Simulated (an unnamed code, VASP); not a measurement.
# In2O3: VASP beside the unnamed code

Aim: how closely do two programs agree when they are given the same cell, functional and k mesh? The cell is taken from a series of VASP runs on this material, whose earlier steps may have relaxed, scaled or displaced it; both programs get it as it stands. Other levels of theory on this material are compared in a session of their own.

Main program and level: unnamed code; plane waves, with VASP 6.6.1 beside it; band structure at LDA.

## (1) Set-up

The structure is trigonal, space group R-3c (No. 167). The conventional cell has a = 5.470 Å, b = 5.470 Å, c = 14.388 Å, α = 90.00°, β = 90.00°, γ = 120.00°. Nearest to In lie 6 O at 2.11 to 2.24 Å. Nearest to O lie 4 In at 2.11 to 2.24 Å. Farther neighbours and most contacts between anions are not listed.

## (2) the unnamed code: band structure, LDA

The unnamed code runs on its default PAW (the set named soft_2) files.

The same path points are solved in both programs, so levels can be compared one by one.

Contents of input.yaml:

```yaml
crystal:
  lattice:
    - [2.7349083219, 1.5790000558, 4.7960803023]
    - [-2.7349083219, 1.5790000558, 4.7960803023]
    - [0.0, -3.1580001117, 4.7960803023]
  atoms:
    - { symbol: In, position: [0.8576190122, 0.8576190122, 0.8576190122] }
    - { symbol: In, position: [0.6423809878, 0.6423809878, 0.6423809878] }
    - { symbol: In, position: [0.1423809878, 0.1423809878, 0.1423809878] }
    - { symbol: In, position: [0.3576190122, 0.3576190122, 0.3576190122] }
    - { symbol: O, position: [0.0455713671, 0.75, 0.4544286329] }
    - { symbol: O, position: [0.75, 0.4544286329, 0.0455713671] }
    - { symbol: O, position: [0.4544286329, 0.0455713671, 0.75] }
    - { symbol: O, position: [0.9544286329, 0.25, 0.5455713671] }
    - { symbol: O, position: [0.25, 0.5455713671, 0.9544286329] }
    - { symbol: O, position: [0.5455713671, 0.9544286329, 0.25] }
hamiltonian:
  xc: lda
  pseudopotentials: { kind: paw }
kpoints:
  mp_grid: { grid: [6, 6, 6] }
  band_path:
    path:
      - [0.0, 0.0, 0.0]
      - [0.14286, 0.0, 0.0]
      - [0.28571, 0.0, 0.0]
      - [0.5, 0.0, 0.0]
      - [0.5, 0.03413, -0.03413]
      - [0.5, 0.13653, -0.13653]
      - [0.5, 0.20479, -0.20479]
      - [0.72378, 0.5, 0.27622]
      - [0.64918, 0.5, 0.35082]
      - [0.5373, 0.5, 0.4627]
      - [0.5, 0.5, 0.5]
      - [0.35714, 0.35714, 0.35714]
      - [0.14286, 0.14286, 0.14286]
      - [0.0, 0.0, 0.0]
      - [0.10556, 0.0, -0.10556]
      - [0.21112, 0.0, -0.21112]
      - [0.36946, 0.0, -0.36946]
      - [0.61189, 0.38811, 0.0]
      - [0.55594, 0.44406, 0.0]
      - [0.51865, 0.48135, 0.0]
      - [0.5, 0.5, 0.0]
      - [0.55594, 0.55594, 0.1024]
      - [0.59324, 0.59324, 0.17066]
      - [0.63054, 0.63054, 0.23893]
      - [0.59324, 0.59324, 0.31352]
      - [0.5373, 0.5373, 0.42541]
      - [0.5, 0.5, 0.5]
      - [0.57459, 0.10556, 0.10556]
      - [0.64918, 0.21112, 0.21112]
      - [0.76107, 0.36946, 0.36946]
    npoints: 1
scf:
  occupations: { method: gaussian, width: 0.03 }
  n_extra_bands: 11
output:
  forces: true
  stress: true
  eigenvalues: true
```

Started as:

```sh
$ dft run input.yaml --threads 4 --pin off --max-ram 9216MiB --backend cpu --events-out ev --progress --plain --runs-dir out
```

Numbers of over 12 decimals in the logs are rounded to 6 here.

The log of the run:

```text
scf.n_extra_bands = 11 over 44 filled bands (N_el = 88.0): the run solves 55 bands
Engine: dft, aarch64-unknown-linux-gnu
Pseudopotentials: kind: paw
Pseudopotential: In, paw, valence charge 13, recommended cutoff 420 eV (normal), In.paw
Pseudopotential: O, paw, valence charge 6, recommended cutoff 420 eV (normal), O.paw
Functional definition: SPW92
  exchange = slater_x
  correlation = pw_c
Crystal: 10 atoms, lattice volume = 124.269 Å³
Basis set: ecut = 420 eV, 2417 PW (Γ)
Bands: 55, of which v1, the nominal top of the filled ones, is band 44 counted from 1 (43 counted from 0)
Symmetry: 12 space group operations
Space group: R-3c (ITA 167), of the structure as read, at distance tolerance 5.0e-5 Å
k-points: 32 of 216
Non-local potential: In, projectors of the file, l = 0: 2, l = 1: 2, l = 2: 2, l = 3: 2
Non-local potential: O, projectors of the file, l = 0: 2, l = 1: 2, l = 2: 1
PAW form: soft (Blöchl's): semilocal exchange-correlation on the pseudo side does not see the compensation charge
PAW frozen core: In, regenerated for the run's functional, and the local potential with it (the file was generated under x = pbe(κ = 0.804, μ = 0.219515), c = pbe(β = 0.066725))
PAW frozen core: O, regenerated for the run's functional, and the local potential with it (the file was generated under x = pbe(κ = 0.804, μ = 0.219515), c = pbe(β = 0.066725))
PAW one-centre angular grid: In, 590 points (default); XC on 64 Gauss nodes
PAW one-centre angular grid: O, 110 points (default); XC on 64 Gauss nodes
Initial density: superposition of atomic densities (neutral atoms: chi_scale 0, normalization atom), corrected by the library's trained network
Initial wavefunctions: pseudopotential atomic-orbital guess
Functional: x = slater, c = lda
SCF iter   1: F=—  HF=-25161.488638 eV  |F-HF|=—  |Δ(HF+E_count)|=         —  Δρ=1.99e-2  dr2=4.12e-1  ethr=1.77e-3  ⟨swp⟩=6.1  Hψ=7415  notcnv=0  defer=9
preconditioner: auto → Resta (q_TF=auto, 2.576 Å⁻¹)  ε∞=4.6  [insulator: Δε(μ)=1.077 eV  Ē_g=16.419 eV  σ=0.030 eV  W_gap=1.00  n_scr=32 (ndim 8)  ℏωp=31.2 eV  f_vac=0.017  D(μ)=0.00/eV (n_scr^D=0)  ε∞_Penn≈4.6]
SCF iter   2: F=—  HF=-25161.373905 eV  |F-HF|=—  |Δ(HF+E_count)|=   1.15e-1  Δρ=5.36e-3  dr2=1.55e-2  ethr=4.68e-4  ⟨swp⟩=2.2  Hψ=2792  notcnv=0  defer=191
SCF iter   3: F=—  HF=-25161.368580 eV  |F-HF|=—  |Δ(HF+E_count)|=   5.33e-3  Δρ=2.14e-3  dr2=3.53e-3  ethr=1.76e-5  ⟨swp⟩=2.0  Hψ=2938  notcnv=0  defer=191
SCF iter   4: F=—  HF=-25161.367394 eV  |F-HF|=—  |Δ(HF+E_count)|=   1.19e-3  Δρ=4.60e-4  dr2=1.72e-4  ethr=4.01e-6  ⟨swp⟩=2.0  Hψ=2810  notcnv=0  defer=191
SCF iter   5: F=—  HF=-25161.367375 eV  |F-HF|=—  |Δ(HF+E_count)|=   1.93e-5  Δρ=7.45e-5  dr2=6.26e-6  ethr=1.96e-7  ⟨swp⟩=1.0  Hψ=1569  notcnv=0  defer=191
SCF iter   6: F=—  HF=-25161.367375 eV  |F-HF|=—  |Δ(HF+E_count)|=   4.13e-7  Δρ=1.27e-5  dr2=2.59e-7  ethr=7.12e-9  ⟨swp⟩=2.6  Hψ=2807  notcnv=0  defer=191
SCF iter   7: F=-25161.367375 eV  HF=-25161.367375 eV  |F-HF|=3.49e-10  |Δ(HF+E_count)|=   9.50e-9  Δρ=2.12e-6  dr2=6.13e-9  ethr=1.14e-10  ⟨swp⟩=9.7  Hψ=7902  notcnv=0
SCF 1 converged in 7 iterations: F = -25161.367375 eV  dr2 = 6.13e-9
  greatest PAW one-centre occupation: 0.991 electrons in one spin orbital (limit 2), on the In atom at site 3 (counted from 0), in its partial waves of l = 2
NSCF: frozen V_eff on 30 k-points
SCF converged after 7 iterations
Free energy (F): -25161.367375 eV
Harris-Foulkes:  -25161.367375 eV  (|F-HF|=3.49e-10)
Internal energy: -25161.367375 eV  (E = F + TS)
E sigma→0 (E₀):  -25161.367375 eV
Fermi energy:    9.459138 eV
--- Per-component energies (eV) ---
  E_band       = 29.952169
  E_kinetic    = 2032.275066
  E_local      = -5819.060417  (includes V_loc(G=0)·N_el)
  E_nonlocal   = 1797.523099
  E_hartree    = 2223.819084
  E_xc         = -1283.291352
  E_vxc        = -957.873895  (∫ρ·V_xc dr)
  E_paw        = -16968.755944  (= ΣΔE_a)
  E_vpaw       = -1470.564120  (= ΣTr[D̂ρ^β])
  E_aug_tail   = 0.014807  (compensation charges beyond the density's cutoff)
  E_ewald      = -7145.611392
  E_core_change = 1.719675  (= ΣΔE_core)
  E_smearing   = -0.000000  (= −TS)
  E_closure    = 0.000000  (closes the sum)
  Σ components = -25161.367375   (vs F -25161.367375, Δ=0.00e0)
--- Forces (eV/Å), atoms counted from 1 ---
  atom   1  In    -0.00000000    -0.00000000     0.00320911
  atom   2  In    -0.00000000     0.00000000    -0.00320911
  atom   3  In     0.00000000     0.00000000    -0.00320911
  atom   4  In     0.00000000    -0.00000000     0.00320911
  atom   5  O      0.00094220     0.00163194     0.00000000
  atom   6  O      0.00094220    -0.00163194    -0.00000000
  atom   7  O     -0.00188441     0.00000000     0.00000000
  atom   8  O     -0.00094220    -0.00163194    -0.00000000
  atom   9  O     -0.00094220     0.00163194     0.00000000
  atom  10  O      0.00188441     0.00000000     0.00000000
  max |Σ_I F_I| component: 1.38e-17 eV/Å
--- Stress (GPa, compression-positive) ---
       -0.829421       0.000000      -0.000000
        0.000000      -0.829421      -0.000000
       -0.000000      -0.000000      -0.604931
  P = ⅓ Tr σ = -0.7546 GPa (-7.546 kbar)
--- Band table (eV; the first three rows and the last of 32) ---
  k-point 0: bands = [... 40 lower, 8.5491, 8.5491, 8.7928, 8.7928, 10.0893, 14.2168, 15.0238, 15.9795, ... 7 higher]
  k-point 1: bands = [... 40 lower, 8.5623, 8.6139, 8.6289, 8.7671, 10.9699, 14.5424, 14.8889, 15.7045, ... 7 higher]
  k-point 2: bands = [... 40 lower, 8.1916, 8.2845, 8.6841, 8.8277, 12.3947, 14.6577, 14.7934, 15.0236, ... 7 higher]
  k-point 31: bands = [... 40 lower, 8.6276, 8.6276, 8.6276, 8.6276, 13.2100, 13.2100, 15.9629, 15.9629, ... 7 higher]
```

The job ended after 7.3 s (4 threads of Arm Neoverse V1, shared host; peak memory 0.52 GiB).

Reading the cycles: dr2 is the Hartree energy of the density residual (eV), the measure of convergence; HF is the Harris–Foulkes estimate of the energy, which meets the free energy F at convergence.

(Continued in part 2 of 2.)

[Lines on the potential files, build, host, timing and source positions are cut from VASP's logs without a mark.]

[Logs are printed without paths, hosts, clocks, repeated set-up lines and the standing remarks that a program may print on its own settings, such as how far it seeks lower states.]

[Hosts, paths, dates, database ids (printed as entryN), source tags and the programs' standing remarks are cut or masked in the printed files.]
